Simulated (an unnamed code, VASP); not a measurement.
# Si2Ni: VASP beside the unnamed code

One calculation is typed for both programs; each brings its own data sets. How far apart do they land? The cell is taken from a series of runs on this material, whose earlier steps may have relaxed, scaled, displaced or heated it; both programs get it as it stands.

Method: plane waves, with VASP 6.6.1 beside it; PBEsol, in the unnamed code.

### 1. The starting structure

It takes space group Immm (No. 71, orthorhombic). Conventional cell: a = 3.815 Å, b = 3.925 Å, c = 5.273 Å, α = 90.00°, β = 90.00°, γ = 90.00°. Nearest to Si lie 4 Ni at 2.33 to 2.35 Å and 1 Si at 2.60 Å. Nearest to Ni lie 8 Si at 2.33 to 2.35 Å. Farther neighbours are not listed.

Coordinates:

```cif
data_structure
_symmetry_space_group_name_H-M 'P 1'
_symmetry_Int_Tables_number 1
_cell_length_a 3.8000
_cell_length_b 3.8000
_cell_length_c 3.9253
_cell_angle_alpha 58.903
_cell_angle_beta 58.903
_cell_angle_gamma 60.255
_cell_volume 39.48
loop_
_atom_site_label
_atom_site_type_symbol
_atom_site_fract_x
_atom_site_fract_y
_atom_site_fract_z
_atom_site_occupancy
Si1 Si 0.24678 0.24678 0.25322 1
Si2 Si 0.75322 0.75322 0.74678 1
Ni3 Ni 0.00000 0.00000 0.00000 1
```

### 2. VASP: zone-centre phonons, PBEsol

Second derivatives magnify differences that forces hide, and they need a tight electronic threshold.

Lines of VASP's logs that name or quote its potential files are left out.

Input file INCAR:

```
SYSTEM = Si2Ni
PREC = Accurate
ENCUT = 600
EDIFF = 1E-08
NELM = 120
ISMEAR = 1
SIGMA = 0.2
LREAL = .FALSE.
ALGO = Normal
GGA = PS
NBANDS = 15
LASPH = .TRUE.
LORBIT = 11
LWAVE = .FALSE.
LCHARG = .FALSE.
ISIF = 2
IBRION = 8
GGA_COMPAT = .FALSE.
KPAR = 2
```

Input file POSCAR:

```
Si2Ni
1.0
    0.0391268782      2.7365106351      2.6363347707
    2.7365106351      0.0391268782      2.6363347707
    2.7756375133      2.7756375133      0.0000000000
Si Ni
2 1
Direct
    0.2467816141      0.2467816141      0.2532183859
    0.7532183859      0.7532183859      0.7467816141
    0.0000000000      0.0000000000      0.0000000000
```

Input file KPOINTS:

```
Automatic mesh
0
Gamma
16 16 16
0 0 0
```

PAW data sets: Si and Ni (PBE family, release 64).

Command:

```console
mpirun -np 2 vasp_std
```

Numbers of over 12 decimals in the logs are rounded to 6 here.

Log:

```text
[banner, memory and clock lines left out]
running    2 mpi-ranks, on    1 nodes
 distrk:  each k-point on    1 cores,    2 groups
 distr:  one band on    1 cores,    1 groups

 POSCAR found type information on POSCAR SiNi
 POSCAR found :  2 types and       3 ions
|                                                                             |
|               ----> ADVICE to this user running VASP <----                  |
|                                                                             |
|     You enforced a specific xc type in the INCAR file but a different       |
|     [... a line on the potential file left out ...]
|     I HOPE YOU KNOW WHAT YOU ARE DOING!                                     |
|                                                                             |

 LDA part: xc-table for (Slater+PW92), standard interpolation
 POSCAR, INCAR and KPOINTS ok, starting setup
 FFT: planning ... GRIDC
 FFT: planning ... GRID_SOFT
 FFT: planning ... GRID
 WAVECAR not read
 entering main loop
       N       E                     dE             d eps       ncg     rms          rms(c)
DAV:   1     0.707907289508E+02    0.70791E+02   -0.86232E+03 18662   0.137E+03
DAV:   2    -0.171210884622E+02   -0.87912E+02   -0.81048E+02 19764   0.240E+02
DAV:   3    -0.211740845126E+02   -0.40530E+01   -0.39538E+01 24482   0.558E+01
DAV:   4    -0.212429009869E+02   -0.68816E-01   -0.68737E-01 21856   0.675E+00
DAV:   5    -0.212446775612E+02   -0.17766E-02   -0.17761E-02 24954   0.117E+00    0.172E+01
DAV:   6    -0.263737888377E+02   -0.51291E+01   -0.48595E+01 20011   0.168E+02    0.260E+01
DAV:   7    -0.191335887321E+02    0.72402E+01   -0.14495E+01 23321   0.104E+02    0.414E+00
DAV:   8    -0.190168613579E+02    0.11673E+00   -0.20633E+00 26916   0.234E+01    0.268E+00
DAV:   9    -0.189701857444E+02    0.46676E-01   -0.28686E-01 23301   0.976E+00    0.699E-01
DAV:  10    -0.189673364311E+02    0.28493E-02   -0.10522E-02 26417   0.211E+00    0.312E-01
DAV:  11    -0.189671181255E+02    0.21831E-03   -0.11631E-03 29066   0.386E-01    0.569E-02
DAV:  12    -0.189671371965E+02   -0.19071E-04   -0.49043E-05 22950   0.807E-02    0.266E-02
DAV:  13    -0.189671316460E+02    0.55504E-05   -0.15415E-05 24931   0.987E-02    0.501E-03
DAV:  14    -0.189671316702E+02   -0.24132E-07   -0.14803E-06 21605   0.891E-03    0.236E-03
DAV:  15    -0.189671316860E+02   -0.15848E-07   -0.21365E-07 26422   0.102E-02    0.355E-04
DAV:  16    -0.189671317021E+02   -0.16089E-07   -0.22541E-08 16541   0.255E-03    0.361E-04
DAV:  17    -0.189671317097E+02   -0.75459E-08   -0.39459E-09 12101   0.122E-03
   1 F= -.18967132E+02 E0= -.18966955E+02  d E =-.530338E-03
 Linear response reoptimize wavefunctions to high precision
DAV:   1    -0.189671317186E+02   -0.89826E-08   -0.16143E-09 14759   0.325E-04
DAV:   2    -0.189671317187E+02   -0.17280E-10   -0.13576E-10 11373   0.125E-04
 Linear response DOF=           4
 Linear response progress:
  Degree of freedom:   1/  4
       N       E                     dE             d eps       ncg     rms          rms(c)
RMM:   1    -0.201288469205E-01   -0.20129E-01    0.27335E-02155424   0.120E+00
RMM:   2    -0.175138929791E-01    0.26150E-02   -0.11936E-03 91452   0.528E-01    0.891E-02
RMM:   3    -0.176697416449E-01   -0.15585E-03   -0.43508E-04103731   0.148E-01    0.491E-02
RMM:   4    -0.178107397179E-01   -0.14100E-03   -0.57673E-05 97745   0.564E-02    0.783E-03
RMM:   5    -0.178000891204E-01    0.10651E-04   -0.40027E-06107506   0.148E-02    0.470E-03
RMM:   6    -0.177857050760E-01    0.14384E-04   -0.64538E-07109094   0.545E-03    0.665E-04
RMM:   7    -0.177902974573E-01   -0.45924E-05   -0.21606E-08107161   0.186E-03    0.464E-04
RMM:   8    -0.177895435496E-01    0.75391E-06   -0.43267E-08103593   0.766E-04    0.299E-04
RMM:   9    -0.177886756056E-01    0.86794E-06    0.58672E-09104011   0.410E-04    0.567E-05
RMM:  10    -0.177888092248E-01   -0.13362E-06    0.21278E-09110814   0.118E-04    0.151E-05
RMM:  11    -0.177887306197E-01    0.78605E-07   -0.51725E-10111239   0.423E-05    0.495E-06
RMM:  12    -0.177887313150E-01   -0.69524E-09   -0.24719E-10113404   0.162E-05    0.278E-06
 first order change of Fermi-energy  -0.80083E-05
 force on displaced ion       1 direction 1 :  -7.445   0.702  -0.000
 Linear response progress:
  Degree of freedom:   2/  4
       N       E                     dE             d eps       ncg     rms          rms(c)
RMM:   1    -0.199489665663E-01   -0.19949E-01    0.35754E-02 46723   0.120E+00
RMM:   2    -0.176886298101E-01    0.22603E-02   -0.10913E-03 27628   0.514E-01    0.961E-02
RMM:   3    -0.178495194351E-01   -0.16089E-03   -0.41648E-04 31070   0.145E-01    0.519E-02
RMM:   4    -0.180014736898E-01   -0.15195E-03   -0.57851E-05 28053   0.626E-02    0.136E-02
RMM:   5    -0.179981319516E-01    0.33417E-05   -0.90359E-06 28539   0.344E-02    0.821E-03
RMM:   6    -0.179874451471E-01    0.10687E-04   -0.14446E-06 30619   0.126E-02    0.335E-03
RMM:   7    -0.179804631044E-01    0.69820E-05   -0.34923E-07 32870   0.414E-03    0.580E-04
RMM:   8    -0.179842145118E-01   -0.37514E-05   -0.49045E-08 32319   0.135E-03    0.366E-04
RMM:   9    -0.179831614227E-01    0.10531E-05   -0.55516E-09 32934   0.521E-04    0.603E-05
RMM:  10    -0.179831179060E-01    0.43517E-07   -0.10022E-09 33687   0.146E-04    0.231E-05
RMM:  11    -0.179831853052E-01   -0.67399E-07   -0.46733E-10 33339   0.499E-05    0.734E-06
RMM:  12    -0.179832059075E-01   -0.20602E-07   -0.10120E-10 33902   0.188E-05    0.233E-06
RMM:  13    -0.179831918822E-01    0.14025E-07   -0.45864E-10 33493   0.966E-06    0.604E-07
RMM:  14    -0.179831927632E-01   -0.88099E-09   -0.88171E-10 30583   0.522E-06    0.159E-07
 first order change of Fermi-energy   0.54534E-02
 force on displaced ion       1 direction 3 :  -0.000  -0.000  -8.928
 Linear response progress:
  Degree of freedom:   3/  4
       N       E                     dE             d eps       ncg     rms          rms(c)
RMM:   1    -0.192279306433E+00   -0.19228E+00   -0.11264E-01 51840   0.255E+00
RMM:   2    -0.188061925007E+00    0.42174E-02   -0.24679E-03 46831   0.619E-01    0.202E-01
RMM:   3    -0.187891491064E+00    0.17043E-03   -0.32972E-04 52243   0.137E-01    0.119E-01
RMM:   4    -0.188482432972E+00   -0.59094E-03   -0.37097E-04 55156   0.135E-01    0.768E-03
RMM:   5    -0.188442145310E+00    0.40288E-04   -0.64144E-06 56764   0.251E-02    0.441E-03
RMM:   6    -0.188431887119E+00    0.10258E-04   -0.61909E-07 53411   0.793E-03    0.302E-03
RMM:   7    -0.188425632912E+00    0.62542E-05   -0.16968E-07 49177   0.551E-03    0.637E-04
RMM:   8    -0.188419143162E+00    0.64897E-05   -0.47675E-08 58805   0.152E-03    0.283E-04
RMM:   9    -0.188416417410E+00    0.27258E-05   -0.83040E-09 55121   0.535E-04    0.101E-04
RMM:  10    -0.188416322866E+00    0.94543E-07   -0.42998E-09 55225   0.219E-04    0.228E-05
RMM:  11    -0.188416168915E+00    0.15395E-06   -0.42642E-09 60047   0.853E-05    0.107E-05
RMM:  12    -0.188416142392E+00    0.26523E-07   -0.35543E-09 59848   0.338E-05    0.502E-06
RMM:  13    -0.188416103390E+00    0.39001E-07   -0.40356E-09 61052   0.185E-05    0.747E-07
RMM:  14    -0.188416108530E+00   -0.51394E-08   -0.41531E-09 57858   0.117E-05    0.480E-07
 first order change of Fermi-energy  -0.12330E-03
 force on displaced ion       3 direction 1 :  -9.937   0.927  -0.000
 Linear response progress:
  Degree of freedom:   4/  4
       N       E                     dE             d eps       ncg     rms          rms(c)
RMM:   1    -0.191436380771E+00   -0.19144E+00   -0.10972E-01 29411   0.253E+00
RMM:   2    -0.187783697789E+00    0.36527E-02   -0.23684E-03 26470   0.608E-01    0.201E-01
RMM:   3    -0.187625762039E+00    0.15794E-03   -0.31869E-04 29382   0.135E-01    0.119E-01
RMM:   4    -0.188242683508E+00   -0.61692E-03   -0.36479E-04 30906   0.134E-01    0.755E-03
RMM:   5    -0.188201802674E+00    0.40881E-04   -0.64902E-06 31903   0.255E-02    0.549E-03
RMM:   6    -0.188195259495E+00    0.65432E-05   -0.69645E-07 28106   0.953E-03    0.368E-03
RMM:   7    -0.188178409231E+00    0.16850E-04   -0.28594E-07 32275   0.484E-03    0.634E-04
RMM:   8    -0.188172911808E+00    0.54974E-05   -0.18974E-08 33102   0.997E-04    0.247E-04
RMM:   9    -0.188170595285E+00    0.23165E-05   -0.74677E-09 31901   0.256E-04    0.508E-05
RMM:  10    -0.188169994488E+00    0.60080E-06   -0.72851E-09 34070   0.822E-05    0.109E-05
RMM:  11    -0.188169971155E+00    0.23333E-07   -0.77273E-09 33429   0.356E-05    0.478E-06
RMM:  12    -0.188169932833E+00    0.38323E-07   -0.77059E-09 34109   0.186E-05    0.103E-06
RMM:  13    -0.188169935149E+00   -0.23161E-08   -0.78335E-09 33116   0.128E-05    0.401E-07
 first order change of Fermi-energy  -0.55102E-03
 force on displaced ion       3 direction 3 :  -0.000  -0.000  -9.648
 Linear response finished
```

Parts of OUTCAR (step 2):

```text
ion  position               nearest neighbor table
   1  0.247  0.247  0.253-   3 2.33   3 2.33   3 2.35   3 2.35   2 2.60   2 2.67   2 2.74   2 2.74
                             2 2.74   2 2.74
   2  0.753  0.753  0.747-   3 2.33   3 2.33   3 2.35   3 2.35   1 2.60   1 2.67   1 2.74   1 2.74
                             1 2.74   1 2.74
   3  0.000  0.000  0.000-   2 2.33   2 2.33   1 2.33   1 2.33   2 2.35   1 2.35   2 2.35   1 2.35

  LATTYP: Found a body centered orthorhombic cell.
 ALAT       =     3.8146766919
 B/A-ratio  =     1.0290109838
 C/A-ratio  =     1.3822061389

 Subroutine GETGRP returns: Found  8 space group operations
 (whereof  8 operations were pure point group operations)

The static configuration has the point symmetry D_2h.

 Found    621 irreducible k-points:

   k-points           NKPTS =    621   k-points in BZ     NKDIM =    621   number of bands    NBANDS=     15

   dimension x,y,z NGX =    30 NGY =   30 NGZ =   32
   dimension x,y,z NGXF=    60 NGYF=   60 NGZF=   64

   ENCUT  =  600.0 eV  44.10 Ry    6.64 a.u.   7.59  7.59  7.84*2*pi/ulx,y,z

   NELECT =      18.0000    total number of electrons

 k-points in reciprocal lattice and weights: Automatic mesh
   0.00000000  0.00000000  0.00000000       0.000
   0.06250000 -0.00000000  0.00000000       0.001
   0.12500000 -0.00000000  0.00000000       0.001
   0.18750000 -0.00000000  0.00000000       0.001
   0.25000000 -0.00000000  0.00000000       0.001
   0.31250000  0.00000000  0.00000000       0.001
   0.37500000 -0.00000000  0.00000000       0.001
   0.43750000 -0.00000000  0.00000000       0.001
   0.50000000 -0.00000000  0.00000000       0.000
[...]
0.25000000  0.25000000  0.50000000       0.000
  -0.25000000  0.25000000  0.50000000       0.000

 average (electrostatic) potential at core
       1 -79.6387       2 -79.6387       3 -82.1247

  Total       -0.4418352     -0.4418352      0.0286028     -0.4752518      0.0000000      0.0000000
  in kB      -17.9322525    -17.9322525      1.1608673    -19.2884943      0.0000000      0.0000000
  external PRESSURE =     -11.5678792 kB  Pullay stress =       0.0000000 kB

  energy-cutoff  :      600.00
  volume of cell :       39.48
      direct lattice vectors                 reciprocal lattice vectors
     0.039126878  2.736510635  2.636334771    -0.185364800  0.185364800  0.189657249
     2.736510635  0.039126878  2.636334771     0.185364800 -0.185364800  0.189657249
     2.775637513  2.775637513  0.000000000     0.180138796  0.180138796 -0.189657249

 POSITION                                       TOTAL-FORCE (eV/Angst)
 -----------------------------------------------------------------------------------
      1.38782      1.38782      1.30120        -0.000000     -0.000000     -0.004139
      4.16346      4.16346      3.97147         0.000000      0.000000      0.004139
      0.00000      0.00000      0.00000         0.000000      0.000000      0.000000
 -----------------------------------------------------------------------------------
    total drift:                               -0.000000     -0.000000      0.000000

 Eigenvectors and eigenvalues of the dynamical matrix
 ----------------------------------------------------

   1 f  =   10.647235 THz    66.898548 2PiTHz  355.153516 cm-1    44.033404 meV
             X         Y         Z           dx          dy          dz
      1.387819  1.387819  1.301198    -0.000000    0.000000   -0.707107
      4.163456  4.163456  3.971472    -0.000000    0.000000    0.707107
      0.000000  0.000000  0.000000     0.000000   -0.000000    0.000000

   2 f  =    9.721480 THz    61.081859 2PiTHz  324.273661 cm-1    40.204792 meV
             X         Y         Z           dx          dy          dz
      1.387819  1.387819  1.301198     0.500000   -0.500000   -0.000000
      4.163456  4.163456  3.971472    -0.500000    0.500000    0.000000
      0.000000  0.000000  0.000000     0.000000    0.000000   -0.000000

   3 f  =    9.619558 THz    60.441463 2PiTHz  320.873904 cm-1    39.783276 meV
             X         Y         Z           dx          dy          dz
      1.387819  1.387819  1.301198     0.357448   -0.357448   -0.000000
      4.163456  4.163456  3.971472     0.357448   -0.357448    0.000000
      0.000000  0.000000  0.000000    -0.494430    0.494430   -0.000000

   4 f  =    9.065909 THz    56.962788 2PiTHz  302.406184 cm-1    37.493571 meV
             X         Y         Z           dx          dy          dz
      1.387819  1.387819  1.301198     0.000000    0.000000   -0.505557
      4.163456  4.163456  3.971472     0.000000    0.000000   -0.505557
      0.000000  0.000000  0.000000    -0.000000   -0.000000    0.699160

   5 f  =    8.837832 THz    55.529733 2PiTHz  294.798327 cm-1    36.550318 meV
             X         Y         Z           dx          dy          dz
      1.387819  1.387819  1.301198    -0.500000   -0.500000    0.000000
      4.163456  4.163456  3.971472     0.500000    0.500000   -0.000000
      0.000000  0.000000  0.000000    -0.000000   -0.000000   -0.000000

   6 f  =    8.761653 THz    55.051091 2PiTHz  292.257296 cm-1    36.235270 meV
             X         Y         Z           dx          dy          dz
      1.387819  1.387819  1.301198     0.357515    0.357515   -0.000000
      4.163456  4.163456  3.971472     0.357515    0.357515    0.000000
      0.000000  0.000000  0.000000    -0.494334   -0.494334   -0.000000

   7 f/i=    0.001035 THz     0.006506 2PiTHz    0.034540 cm-1     0.004282 meV
             X         Y         Z           dx          dy          dz
      1.387819  1.387819  1.301198    -0.349615    0.349615    0.000000
      4.163456  4.163456  3.971472    -0.349615    0.349615    0.000000
      0.000000  0.000000  0.000000    -0.505508    0.505508    0.000000

   8 f/i=    0.001863 THz     0.011703 2PiTHz    0.062131 cm-1     0.007703 meV
             X         Y         Z           dx          dy          dz
      1.387819  1.387819  1.301198     0.000000   -0.000000    0.494381
      4.163456  4.163456  3.971472     0.000000   -0.000000    0.494381
      0.000000  0.000000  0.000000     0.000000   -0.000000    0.714965

   9 f/i=    0.002613 THz     0.016421 2PiTHz    0.087175 cm-1     0.010808 meV
             X         Y         Z           dx          dy          dz
      1.387819  1.387819  1.301198     0.349547    0.349547   -0.000000
      4.163456  4.163456  3.971472     0.349547    0.349547   -0.000000
      0.000000  0.000000  0.000000     0.505603    0.505603   -0.000000

 ELASTIC MODULI CONTR FROM IONIC RELAXATION (kBar)
 Direction    XX          YY          ZZ          XY          YZ          ZX
 --------------------------------------------------------------------------------
 XX          -0.5227     -0.5227      0.8377     14.3593     -0.0000     -0.0000
 YY          -0.5227     -0.5227      0.8377     14.3593     -0.0000     -0.0000
 ZZ           0.8377      0.8377     -1.3427    -23.0145      0.0000      0.0000
 XY          14.3593     14.3593    -23.0145   -394.4929      0.0000      0.0000
 YZ          -0.0000     -0.0000      0.0000      0.0000   -363.5136     15.7918
 ZX          -0.0000     -0.0000      0.0000      0.0000     15.7918   -359.2685
 --------------------------------------------------------------------------------
```

(Part 1 of 2 ends here.)

[Lines on the potential files, build, host, timing and source positions are cut from VASP's logs without a mark.]

[Logs are printed without paths, hosts, clocks, repeated set-up lines and the standing remarks that a program may print on its own settings, such as how far it seeks lower states.]

[Hosts, paths, dates, database ids (printed as entryN), source tags and the programs' standing remarks are cut or masked in the printed files.]

[VASP runs that did not converge can be left out without a line of their own.]
